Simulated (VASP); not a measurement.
# TePd (P6_3/mmc) in VASP: single point with r2SCAN

Aim: the single point of TePd with r2SCAN.

All numbers are computed with VASP 6.6.1; they aren't measurements. Logs are shortened: lines on timing, memory, paths and dates and some standing lists are left out, and cuts for length are marked.

## (1) The cell of the first run

It takes space group P6_3/mmc (No. 194, hexagonal). Conventional cell: a = 4.308 Å, b = 4.308 Å, c = 5.911 Å, α = 90.00°, β = 90.00°, γ = 120.00°. Within 3.9 Å of Te (site symmetry -6m2) lie 6 Pd at 2.89 Å and 6 Te at 3.86 Å. Pd (site symmetry -3m) has 6 Te at 2.89 Å and 2 Pd at 2.96 Å within 3.8 Å.

## (2) Single point, r2SCAN (equal strain along all axes, cell held: +3.0 %)

POSCAR reads:

```
TePd
1.0
    4.3077564905      0.0000000000      0.0000000000
   -2.1538782452      3.7306265541      0.0000000000
    0.0000000000      0.0000000000      5.9110948179
Te Pd
2 2
Direct
    0.3333333333      0.6666666667      0.2500000000
    0.6666666667      0.3333333333      0.7500000000
    0.0000000000      0.0000000000      0.0000000000
    0.0000000000      0.0000000000      0.5000000000
```

INCAR.step1 reads:

```
ALGO = Normal
EDIFF = 1E-4
ENCUT = 520
GGA = PE
ISMEAR = 0
LASPH = T
LCHARG = F
LREAL = F
LWAVE = T
NBANDS = 24
NELM = 60
PREC = Accurate
SIGMA = 0.1
```

INCAR.step2 reads:

```
ALGO = Normal
EDIFF = 1E-6
ENCUT = 520
ISIF = 2
ISMEAR = 0
ISTART = 1
LASPH = T
LCHARG = T
LELF = T
LMIXTAU = T
LREAL = F
LVHAR = T
LWAVE = F
METAGGA = R2SCAN
NBANDS = 24
NELM = 60
PREC = Accurate
SIGMA = 0.1
```

KPOINTS reads:

```
k-points
0
Gamma
  12 12 10
```

Potentials or basis: VASP PAW PBE potentials, release 64 (Te, Pd).

On the command line:

```console
$ cat potpaw_PBE.64/Te/POTCAR potpaw_PBE.64/Pd/POTCAR > POTCAR
$ cp INCAR.step1 INCAR
$ mpirun -np 1 vasp_std > vasp.out
$ cp INCAR.step2 INCAR
$ mpirun -np 1 vasp_std > vasp.out
```

OUTCAR:

```text
EDIFF = 1E-6
   ENCUT = 520
   ISIF = 2
   ISMEAR = 0
   ISTART = 1
   LASPH = T
   LREAL = F
   METAGGA = R2SCAN
   NELM = 60
   PREC = Accurate

 ion  position               nearest neighbor table
   1  0.333  0.667  0.250-   3 2.89   4 2.89   3 2.89   4 2.89   3 2.89   4 2.89
   2  0.667  0.333  0.750-   3 2.89   4 2.89   3 2.89   4 2.89   3 2.89   4 2.89
   3  0.000  0.000  0.000-   1 2.89   2 2.89   1 2.89   2 2.89   2 2.89   1 2.89   4 2.96   4 2.96

   4  0.000  0.000  0.500-   1 2.89   2 2.89   1 2.89   2 2.89   2 2.89   1 2.89   3 2.96   3 2.96

  LATTYP: Found a hexagonal cell.
 ALAT       =     4.3077564905
 C/A-ratio  =     1.3721979947

  Lattice vectors:

 A1 = (   4.3077564905,   0.0000000000,   0.0000000000)
 A2 = (  -2.1538782452,   3.7306265541,   0.0000000000)
 A3 = (   0.0000000000,   0.0000000000,   5.9110948179)

Analysis of symmetry for initial positions (statically):
=====================================================================
 Subroutine PRICEL returns:
 Original cell was already a primitive cell.

 Routine SETGRP: Setting up the symmetry group for a
 hexagonal supercell.

 Subroutine GETGRP returns: Found 24 space group operations
 (whereof 12 operations were pure point group operations)
 out of a pool of 24 trial point group operations.

The static configuration has the point symmetry D_3d.
 The point group associated with its full space group is D_6h.

Analysis of symmetry for dynamics (positions and initial velocities):
=====================================================================
 Subroutine PRICEL returns:
 Original cell was already a primitive cell.

 Routine SETGRP: Setting up the symmetry group for a
 hexagonal supercell.

 Subroutine GETGRP returns: Found 24 space group operations
 (whereof 12 operations were pure point group operations)
 out of a pool of 24 trial point group operations.

The dynamic configuration has the point symmetry D_3d.
 The point group associated with its full space group is D_6h.

 Subroutine INISYM returns: Found 24 space group operations
 (whereof 12 operations are pure point group operations),
 and found     1 'primitive' translations

----------------------------------------------------------------------------------------

                                     Primitive cell

  volume of cell :      94.9950

  direct lattice vectors                    reciprocal lattice vectors
     4.307756491  0.000000000  0.000000000     0.232139398  0.134025744  0.000000000
    -2.153878245  3.730626554  0.000000000     0.000000000  0.268051488  0.000000000
     0.000000000  0.000000000  5.911094818     0.000000000  0.000000000  0.169173399

  length of vectors
     4.307756491  4.307756490  5.911094818     0.268051488  0.268051488  0.169173399

  position of ions in fractional coordinates (direct lattice)
     0.333333333  0.666666667  0.250000000
     0.666666667  0.333333333  0.750000000
     0.000000000  0.000000000  0.000000000
     0.000000000  0.000000000  0.500000000

  ion indices of the primitive-cell ions
   primitive index   ion index
                 1           1
                 2           2
                 3           3
                 4           4

----------------------------------------------------------------------------------------

 KPOINTS: k-points

Automatic generation of k-mesh.
 Grid dimensions read from file:
 generate k-points for:   12   12   10

 Generating k-lattice:

  Cartesian coordinates                     Fractional coordinates (reciprocal lattice)
     0.019344950  0.011168812  0.000000000     0.083333333  0.000000000  0.000000000
     0.000000000  0.022337624  0.000000000     0.000000000  0.083333333  0.000000000
     0.000000000  0.000000000  0.016917340     0.000000000  0.000000000  0.100000000

  Length of vectors
     0.022337624  0.022337624  0.016917340

  Shift w.r.t. Gamma in fractional coordinates (k-lattice)
     0.000000000  0.000000000  0.000000000

 Subroutine IBZKPT returns following result:
 ===========================================

 Found    114 irreducible k-points:

 Following reciprocal coordinates:
            Coordinates               Weight
  0.000000  0.000000  0.000000      1.000000
  0.083333 -0.000000  0.000000      6.000000
  0.166667 -0.000000  0.000000      6.000000
  0.250000 -0.000000  0.000000      6.000000
  0.333333 -0.000000  0.000000      6.000000
  0.416667 -0.000000  0.000000      6.000000
[... 16 lines left out ...]
  0.250000 -0.000000  0.100000     12.000000
  0.333333 -0.000000  0.100000     12.000000
 [... further k-points ...]
   k-points           NKPTS =    114   k-points in BZ     NKDIM =    114   number of bands    NBANDS=     24
   number of dos      NEDOS =    301   number of ions     NIONS =      4
   total plane-waves  NPLWV =  49152
   dimension x,y,z NGX =    32 NGY =   32 NGZ =   48
   dimension x,y,z NGXF=    64 NGYF=   64 NGZF=   96
   ions per type =               2   2
   NGX,Y,Z   is equivalent  to a cutoff of  12.35, 12.35, 13.50 a.u.
   NGXF,Y,Z  is equivalent  to a cutoff of  24.70, 24.70, 27.00 a.u.
 SYSTEM =  unknown system
   PREC   = accura    normal or accurate (medium, high low for compatibility)
   ISTART =      1    job   : 0-new  1-cont  2-samecut
   ICHARG =      0    charge: 1-file 2-atom 10-const
   ISPIN  =      1    spin polarized calculation?
   LNONCOLLINEAR =      F non collinear calculations
   LSORBIT =      F    spin-orbit coupling
   LASPH  =      T    aspherical Exc in radial PAW
   ENCUT  =  520.0 eV  38.22 Ry    6.18 a.u.   8.01  8.01 10.99*2*pi/ulx,y,z
   NELM   =     60;   NELMIN=  2; NELMDL=  0     # of ELM steps
   EDIFF  = 0.1E-05   stopping-criterion for ELM
   LREAL  =      F    real-space projection
   EDIFFG = 0.1E-04   stopping-criterion for IOM
   NSW    =      0    number of steps for IOM
   IBRION =     -1    ionic relax: 0-MD 1-quasi-New 2-CG
   NFREE  =      0    steps in history (QN), initial steepest desc. (CG)
   ISIF   =      2    stress and relaxation
   ISYM   =      2    0-nonsym 1-usesym 2-fastsym
   POTIM  = 0.5000    time-step for ionic-motion
   TEBEG  =    0.0;   TEEND  =   0.0 temperature during run
   PSTRESS=    0.0 pullay stress
   NELECT =      32.0000    total number of electrons
   NUPDOWN=      -1.0000    fix difference up-down
   EMIN   =  10.00;   EMAX   =-10.00  energy-range for DOS
   EFERMI =   0.00;   METHOD = LEGACY
   ISMEAR =     0;   SIGMA  =   0.10  broadening in eV -4-tet -1-fermi 0-gaus
   EFERMI_NEDOS =   21; number of points for ismear=-14 and -15
   IALGO  =     38    algorithm
   IMIX   =      4    mixing-type and parameters
     AMIX     =   0.40;   BMIX     =  1.00
     AMIX_MAG =   1.60;   BMIX_MAG =  1.00
  volume/ion in A,a.u.               =      23.75       160.26
  Fermi-wavevector in a.u.,A,eV,Ry     =   1.139090  2.152567 17.653900  1.297525
  Thomas-Fermi vector in A             =   2.275793
   LORBIT       =      0    0 simple, 1 ext, 2 COOP (PROOUT), +10 PAW based schemes
   METAGGA = R2SCAN    functional components
   LHFCALC =     F    Hartree Fock is set to
   AEXX    =    0.0000 exact exchange contribution
   IVDW    =     0    specifies the selected vdW correction
   LEPSILON=     F    determine dielectric tensor
   LRPA    =     F    only Hartree local field effects (RPA)
 non-spin polarized calculation
 Gauss-broadening in eV      SIGMA  =   0.10
  energy-cutoff  :      520.00
  volume of cell :       95.00
 maximum number of plane-waves:      2580
   NGX = 17   NGY = 17   NGZ = 21

 number of electron      32.0000013 magnetization

 Free energy of the ion-electron system (eV)
  ---------------------------------------------------
  ext. energy  EPLUGINS =         0.00000000
  ---------------------------------------------------
  free energy    TOTEN  =       -97.97717568 eV

  energy without entropy =      -97.96690432  energy(sigma->0) =      -97.97204000

 E-fermi :   7.3890     XC(G=0): -11.1420

 val. band max:        7.3752632689   @ k =   0.3333   0.2500   0.0000
 cond. band min:       7.3992698172   @ k =   0.2500   0.1667   0.2000
 fundamental gap:      0.0240065484
 Fermi energy:         7.3890233553

 k-point     1 :       0.0000    0.0000    0.0000
  band No.  band energies     occupation
      1      -5.7416      2.00000
      2      -3.7981      2.00000
      3       1.4962      2.00000
      4       2.5072      2.00000
      5       2.5072      2.00000
      6       3.5327      2.00000
[... 16 lines left out ...]
     23      15.7250      0.00000
     24      15.7250      0.00000

 k-point     2 :       0.0833   -0.0000    0.0000
  band No.  band energies     occupation
      1      -5.6870      2.00000
      2      -3.8134      2.00000
      3       1.5771      2.00000
      4       2.5286      2.00000
      5       2.5599      2.00000
      6       3.5107      2.00000
[... 16 lines left out ...]
     23      14.8103      0.00000
     24      15.2470      0.00000

 k-point     3 :       0.1667   -0.0000    0.0000
  band No.  band energies     occupation
      1      -5.5287      2.00000
      2      -3.8580      2.00000
      3       1.8143      2.00000
      4       2.5854      2.00000
      5       2.7101      2.00000
      6       3.3688      2.00000
[... 16 lines left out ...]
     23      14.0088      0.00000
     24      14.4840      0.00000

 k-point     4 :       0.2500   -0.0000    0.0000
  band No.  band energies     occupation
      1      -5.2843      2.00000
      2      -3.9300      2.00000
      3       2.1872      2.00000
      4       2.6559      2.00000
      5       2.7677      2.00000
      6       3.0302      2.00000
[... 16 lines left out ...]
     23      14.0316      0.00000
     24      14.7518      0.00000

 k-point     5 :       0.3333   -0.0000    0.0000
  band No.  band energies     occupation
      1      -4.9864      2.00000
      2      -4.0309      2.00000
      3       2.1305      2.00000
      4       2.6381      2.00000
      5       2.7089      2.00000
      6       3.2920      2.00000
[... 451 lines left out ...]
 k-point    22 :       0.1667   -0.0000    0.1000
  band No.  band energies     occupation
      1      -5.4978      2.00000
      2      -3.9157      2.00000
      3       1.8528      2.00000
      4       2.6151      2.00000
      5       2.7961      2.00000
      6       3.3948      2.00000
[... 16 lines left out ...]
     23      13.9563      0.00000
     24      14.5625      0.00000

 k-point    23 :       0.2500   -0.0000    0.1000
  band No.  band energies     occupation
      1      -5.2571      2.00000
      2      -3.9714      2.00000
      3       2.1285      2.00000
      4       2.6831      2.00000
      5       2.8135      2.00000
      6       3.1238      2.00000
[... 16 lines left out ...]
     23      14.2229      0.00000
     24      14.7397      0.00000

 k-point    24 :       0.3333   -0.0000    0.1000
  band No.  band energies     occupation
      1      -4.9648      2.00000
      2      -4.0557      2.00000
      3       2.1003      2.00000
      4       2.5373      2.00000
      5       2.7337      2.00000
      6       3.4632      2.00000
[... 16 lines left out ...]
     23      14.8294      0.00000
     24      15.7574      0.00000

 [... further k-points ...]
[... 5 lines left out ...]
  --------------------------------------------------------------------------------------
  -------------------------------------------------------------------------------------
  Total       -4.4542817     -4.4542817     -4.1646244     -0.0000000      0.0000000      0.0000000
  in kB      -75.1255060    -75.1255060    -70.2401727     -0.0000000      0.0000000      0.0000000
  external PRESSURE =     -73.4970616 kB  Pullay stress =       0.0000000 kB

 VOLUME and BASIS-vectors are now :
 -----------------------------------------------------------------------------
  energy-cutoff  :      520.00
  volume of cell :       95.00
      direct lattice vectors                 reciprocal lattice vectors
     4.307756491  0.000000000  0.000000000     0.232139398  0.134025744  0.000000000
    -2.153878245  3.730626554  0.000000000     0.000000000  0.268051488  0.000000000
     0.000000000  0.000000000  5.911094818     0.000000000  0.000000000  0.169173399

 POSITION                                       TOTAL-FORCE (eV/Angst)
 -----------------------------------------------------------------------------------
     -0.00000      2.48708      1.47777        -0.000000     -0.000000      0.000000
      2.15388      1.24354      4.43332         0.000000      0.000000      0.000000
      0.00000      0.00000      0.00000        -0.000000     -0.000000      0.000000
      0.00000      0.00000      2.95555        -0.000000     -0.000000      0.000000
 -----------------------------------------------------------------------------------
    total drift:                               -0.000000      0.000000     -0.000000

  FREE ENERGIE OF THE ION-ELECTRON SYSTEM (eV)
  ---------------------------------------------------
  free  energy   TOTEN  =       -97.9771756772 eV

  energy  without entropy=      -97.9669043217  energy(sigma->0) =      -97.97204000
```

Run time: 19 min. Hardware: 1 thread of Oxide Virtual Turin-like, shared host; peak memory 0.36 GiB.

Results:

```
Free energy            : -97.9772 eV
Pressure               : -7.3 GPa
Band gap on the k mesh : zero (bands 16 and 17 overlap by 1.13 eV)
```

Caveat: the cell differs from its parent crystal (equal strain along all axes, cell held: +3.0 %); the PAW data sets were made with another functional, which shifts forces and pressure a little; spin-orbit coupling is left out, which moves the levels of the heavy elements.
